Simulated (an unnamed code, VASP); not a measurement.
# WO3: VASP beside the unnamed code, part 2 of 2

Aim: how closely do two programs agree when they are given the same cell, functional and k mesh? The cell is taken from a series of runs on this material, whose earlier steps may have relaxed, scaled, displaced or heated it; both programs get it as it stands.

VASP 6.6.1 and the unnamed code.

So far: Starting point; VASP: relaxation of cell and atoms, PBEsol.

### 3. The unnamed code: relaxation of cell and atoms, PBEsol

Level of this step: the unnamed code beside VASP: Kohn-Sham DFT, plane waves, PBEsol (unnamed code).

The unnamed code runs on its default PAW (the set named soft_2) files.

The same cell, functional, mesh and smearing now go to the unnamed code, which takes its cutoff from its data sets.

Contents of input.yaml:

```yaml
crystal:
  lattice:
    - [5.3031, 0.0, 0.0]
    - [0.0, 5.3031, 0.0]
    - [0.0, 0.0, 3.9348]
  atoms:
    - { symbol: W, position: [0.5, 0.0, 0.9336] }
    - { symbol: W, position: [0.0, 0.5, 0.0664] }
    - { symbol: O, position: [0.25, 0.75, 0.0] }
    - { symbol: O, position: [0.75, 0.75, 0.0] }
    - { symbol: O, position: [0.75, 0.25, 0.0] }
    - { symbol: O, position: [0.25, 0.25, 0.0] }
    - { symbol: O, position: [0.5, 0.0, 0.494] }
    - { symbol: O, position: [0.0, 0.5, 0.506] }
kpoints:
  mp_grid: { grid: [6, 6, 8] }
hamiltonian:
  xc: pbesol
scf:
  occupations: { method: gaussian, width: 0.02 }
output:
  forces: true
  stress: true
  eigenvalues: true
relax:
  adjacent_minimum: "off"
  f_tol: 0.005
  max_steps: 60
  cell: { stress_tol: 0.03 }
```

Run with:

```
$ dft run input.yaml --threads 8 --pin off --max-ram 16384MiB --backend cpu --events-out ev --progress --plain --runs-dir out
```

Numbers of over 12 decimals in the logs are rounded to 6 here.

The log of the run:

```text
Engine: dft, x86_64-unknown-linux-gnu
Pseudopotentials: kind: paw
Pseudopotential: W, paw, valence charge 14, recommended cutoff 420 eV (normal), W.paw
Pseudopotential: O, paw, valence charge 6, recommended cutoff 420 eV (normal), O.paw
Functional definition: PBEsol
  exchange = pbesol_x
  correlation = pbesol_c
Crystal: 8 atoms, lattice volume = 110.658 Å³
Basis set: ecut = 420 eV, 2141 PW (Γ), exchange–correlation on 72×72×54 points (8 copies of the dense FFT grid, shifted against one another)
Bands: 40, of which v1, the nominal top of the filled ones, is band 32 counted from 1 (31 counted from 0)
Symmetry: 16 space group operations
Space group: P4/nmm (ITA 129), of the structure as read, at distance tolerance 4.8e-5 Å
k-points: 50 of 288
Non-local potential: W, projectors of the file, l = 0: 3, l = 1: 2, l = 2: 2, l = 3: 1
Non-local potential: O, projectors of the file, l = 0: 2, l = 1: 2, l = 2: 1
PAW form: soft (Blöchl's): semilocal exchange-correlation on the pseudo side does not see the compensation charge
PAW frozen core: W, regenerated for the run's functional, and the local potential with it (the file was generated under x = pbe(κ = 0.804, μ = 0.219515), c = pbe(β = 0.066725))
PAW frozen core: O, regenerated for the run's functional, and the local potential with it (the file was generated under x = pbe(κ = 0.804, μ = 0.219515), c = pbe(β = 0.066725))
PAW one-centre angular grid: W, 590 points (default); XC on 64 Gauss nodes
PAW one-centre angular grid: O, 110 points (default); XC on 64 Gauss nodes
Initial density: superposition of atomic densities (neutral atoms: chi_scale 0, normalization atom), corrected by the library's trained network
Initial wavefunctions: pseudopotential atomic-orbital guess
Functional: x = pbesol(κ = 0.804, μ = 0.123457), c = pbesol(β = 0.046)
SCF iter   1: F=—  HF=-23880.472796 eV  |F-HF|=—  |Δ(HF+E_count)|=         —  Δρ=1.70e-2  dr2=2.82e-1  ethr=1.77e-3  ⟨swp⟩=6.3  Hψ=8048  notcnv=0
preconditioner: auto → Resta (q_TF=auto, 2.490 Å⁻¹)  ε∞=5.6  [insulator: Δε(μ)=0.317 eV  Ē_g=11.418 eV  σ=0.020 eV  W_gap=1.00  n_scr=30 (ndim 8)  ℏωp=24.5 eV  f_vac=0.199  D(μ)=0.00/eV (n_scr^D=0)  ε∞_Penn≈5.6]
SCF iter   2: F=—  HF=-23880.417976 eV  |F-HF|=—  |Δ(HF+E_count)|=   5.48e-2  Δρ=5.52e-3  dr2=3.06e-2  ethr=4.41e-4  ⟨swp⟩=2.0  Hψ=3580  notcnv=0  defer=93
SCF iter   3: F=—  HF=-23880.412194 eV  |F-HF|=—  |Δ(HF+E_count)|=   5.78e-3  Δρ=1.51e-3  dr2=1.48e-3  ethr=4.77e-5  ⟨swp⟩=2.0  Hψ=3114  notcnv=0  defer=93
SCF iter   4: F=—  HF=-23880.412403 eV  |F-HF|=—  |Δ(HF+E_count)|=   2.08e-4  Δρ=6.72e-4  dr2=4.58e-4  ethr=2.32e-6  ⟨swp⟩=2.0  Hψ=3796  notcnv=0  defer=93
SCF iter   5: F=—  HF=-23880.412321 eV  |F-HF|=—  |Δ(HF+E_count)|=   8.13e-5  Δρ=1.63e-4  dr2=2.11e-5  ethr=7.16e-7  ⟨swp⟩=2.0  Hψ=2891  notcnv=0  defer=93
SCF iter   6: F=—  HF=-23880.411765 eV  |F-HF|=—  |Δ(HF+E_count)|=   5.56e-4  Δρ=4.61e-5  dr2=3.27e-6  ethr=3.29e-8  ⟨swp⟩=2.0  Hψ=3357  notcnv=0  defer=93
SCF iter   7: F=—  HF=-23880.411765 eV  |F-HF|=—  |Δ(HF+E_count)|=   3.10e-7  Δρ=1.49e-5  dr2=3.38e-7  ethr=5.10e-9  ⟨swp⟩=2.4  Hψ=2605  notcnv=0  defer=93
SCF iter   8: F=-23880.411765 eV  HF=-23880.411765 eV  |F-HF|=2.46e-8  |Δ(HF+E_count)|=   2.87e-7  Δρ=2.75e-6  dr2=1.58e-8  ethr=1.56e-10  ⟨swp⟩=10.7  Hψ=8120  notcnv=0
SCF 1 converged in 8 iterations: F = -23880.411765 eV  dr2 = 1.58e-8
  greatest PAW one-centre occupation: 1.000 electrons in one spin orbital (limit 2), on the W atom at site 1 (counted from 0), in its partial waves of l = 0
relax step   1: F+E_penalty+E_count = -23880.41176535 eV  Δ(F+E_penalty+E_count) = +0.000e0 eV  max|allowed force component| = 8.918e-1 eV/Å  Δτ_max = 0.0000 Å  P = +2.536 GPa  Ω = 110.658 Å³  (8 SCF iters, dr2 threshold 1.00e-7 eV, accepted)
[...]
relax step   7: F+E_penalty+E_count = -23880.43404051 eV  Δ(F+E_penalty+E_count) = -1.993e-3 eV  max|allowed force component| = 4.885e-4 eV/Å  Δτ_max = 0.0000 Å  P = +0.029 GPa  Ω = 111.068 Å³  stress off target by 3.24e-2 GPa  SCF on the basis re-selected at this cell (its energy is not comparable with the rows above)  (7 SCF iters)
[...]
relax step   8: F+E_penalty+E_count = -23880.43397468 eV  Δ(F+E_penalty+E_count) = +6.583e-5 eV  max|allowed force component| = 1.010e-4 eV/Å  Δτ_max = 0.0001 Å  P = +0.002 GPa  Ω = 111.083 Å³  energy of the carried Pulay correction = -6.737e-5 eV  (5 SCF iters, dr2 threshold 2.62e-9 eV, accepted)
[...]
relax step   9: F+E_penalty+E_count = -23880.43405021 eV  Δ(F+E_penalty+E_count) = -7.554e-5 eV  max|allowed force component| = 9.049e-5 eV/Å  Δτ_max = 0.0000 Å  P = +0.002 GPa  Ω = 111.083 Å³  stress off target by 2.63e-3 GPa  SCF on the basis re-selected at this cell (its energy is not comparable with the rows above)  (6 SCF iters)
basis re-selected at this cell: Δ(F+E_penalty+E_count) = -7.554e-5 eV, ΔP = +0.001 GPa vs the last step (what re-selecting the basis moved, of the pressure what is left beyond the Pulay correction that the steps carried, after the strain that the cell walked since its last selection, with what the two solves' SCF thresholds leave and, on support functions, any second-order correction that the steps lacked; it is no m [...]
SCF converged after 6 iterations
Free energy (F): -23880.434050 eV
Harris-Foulkes:  -23880.434050 eV  (|F-HF|=1.46e-11)
Internal energy: -23880.434050 eV  (E = F + TS)
E sigma→0 (E₀):  -23880.434050 eV
Fermi energy:    6.285685 eV
--- Per-component energies (eV) ---
  E_band       = -709.702516
  E_kinetic    = 1937.365865
  E_local      = -5460.308606  (includes V_loc(G=0)·N_el)
  E_nonlocal   = 290.398279
  E_hartree    = 2008.121462
  E_xc         = -960.081456
  E_vxc        = -1027.873791  (∫ρ·V_xc dr)
  E_paw        = -17784.209006  (= ΣΔE_a)
  E_vpaw       = -465.541959  (= ΣTr[D̂ρ^β])
  E_aug_tail   = 0.014770  (compensation charges beyond the density's cutoff)
  E_ewald      = -3912.390671
  E_core_change = 0.655312  (= ΣΔE_core)
  E_smearing   = -0.000000  (= −TS)
  E_closure    = 0.000000  (closes the sum)
  Σ components = -23880.434050   (vs F -23880.434050, Δ=0.00e0)
--- Forces (eV/Å), atoms counted from 1 ---
  atom   1  W      0.00000000     0.00000000     0.00007500
  atom   2  W      0.00000000     0.00000000    -0.00007500
  atom   3  O      0.00000000    -0.00000000    -0.00000000
  atom   4  O      0.00000000     0.00000000    -0.00000000
  atom   5  O     -0.00000000    -0.00000000    -0.00000000
  atom   6  O     -0.00000000     0.00000000    -0.00000000
  atom   7  O      0.00000000     0.00000000     0.00009049
  atom   8  O      0.00000000     0.00000000    -0.00009049
  max |Σ_I F_I| component: 1.36e-20 eV/Å
--- Stress (GPa, compression-positive) ---
        0.002129       0.000000       0.000000
        0.000000       0.002129       0.000000
        0.000000       0.000000       0.002626
  P = ⅓ Tr σ = 0.0023 GPa (0.023 kbar)
--- Band table (eV; the first three rows and the last of 50) ---
  k-point 0: bands = [... 28 lower, 4.7677, 4.8533, 4.8533, 5.9943, 6.5694, 7.4521, 7.4521, 10.8959, ... 4 higher]
  k-point 1: bands = [... 28 lower, 4.7321, 4.8522, 4.8522, 5.9956, 6.5720, 7.8596, 7.8596, 10.9609, ... 4 higher]
  k-point 2: bands = [... 28 lower, 4.8423, 5.0725, 5.0725, 5.9977, 6.5782, 8.7325, 8.7325, 11.1656, ... 4 higher]
  k-point 49: bands = [... 28 lower, 4.1469, 4.1469, 5.6929, 5.6929, 9.8887, 9.8887, 10.0748, 10.0748, ... 4 higher]
--- Relaxed structure (7 steps of the walk, 7 accepted, 2 SCFs on fresh bases) ---
  F+E_penalty+E_count = -23880.43405021 eV   max|allowed force component| = 9.049e-5 eV/Å   (the final SCF, on the basis selected at the relaxed cell)
  cell:  # Å, volume = 111.0834 Å³
    - [5.314680, 0, 0.0]
    - [0, 5.314680, 0.0]
    - [0.0, 0.0, 3.932739]
  atoms:
    - { symbol: W, position: [0.5, 0, 0.935603] }
    - { symbol: W, position: [0, 0.5, 0.064397] }
    - { symbol: O, position: [0.25, 0.75, 0] }
    - { symbol: O, position: [0.75, 0.75, 0] }
    - { symbol: O, position: [0.75, 0.25, 0] }
    - { symbol: O, position: [0.25, 0.25, 0] }
    - { symbol: O, position: [0.5, 0, 0.489411] }
    - { symbol: O, position: [0, 0.5, 0.510589] }
```

Run time: 22 s. Hardware: 8 threads of Intel Xeon at 2.70GHz, shared host; peak memory 0.67 GiB.

### 4. Differences

Known differences besides the potentials themselves: the data sets hold 64 valence electrons in the unnamed code (on its default PAW (the set named soft_2) files) and 48 in VASP; the cutoff is 420 eV in the unnamed code and 600 eV in VASP; the unnamed code makes its cores anew for this functional, VASP keeps those of its PBE data sets; the unnamed code adds a Pulay correction to the stress that steers its cell, VASP none. Total energies have different zeros and are not compared.

Compared:

```csv
quantity,unnamed code,VASP,difference
volume (Å³),111.08,111.50,-0.37 %
"edge a after relaxation, in the typed setting (Å)",5.315,5.334,-0.37 %
"edge c after relaxation, in the typed setting (Å)",3.933,3.918,+0.37 %
```

### 5. Outcome

| Quantity | Value |
| --- | --- |
| difference in volume (relaxation of cell and atoms, PBEsol) | -0.37 % |

What this shows: The difference in volume is -0.37 % (relaxation of cell and atoms, PBEsol), within the 1.2 % picked in this series as the mark of a large difference, as far as the stopping tolerances let one tell. The data sets hold unlike numbers of valence electrons (64 in the unnamed code and 48 in VASP), so part of the differences may come from the potentials. Such differences can come from data sets, numerical settings and the points named under the comparisons, not from the functional's error against experiment.

[Lines on the potential files, build, host, timing and source positions are cut from VASP's logs without a mark.]

[Logs are printed without paths, hosts, clocks, repeated set-up lines and the standing remarks that a program may print on its own settings, such as how far it seeks lower states.]

[Hosts, paths, dates, database ids (printed as entryN), source tags and the programs' standing remarks are cut or masked in the printed files.]

[VASP runs that did not converge can be left out without a line of their own.]
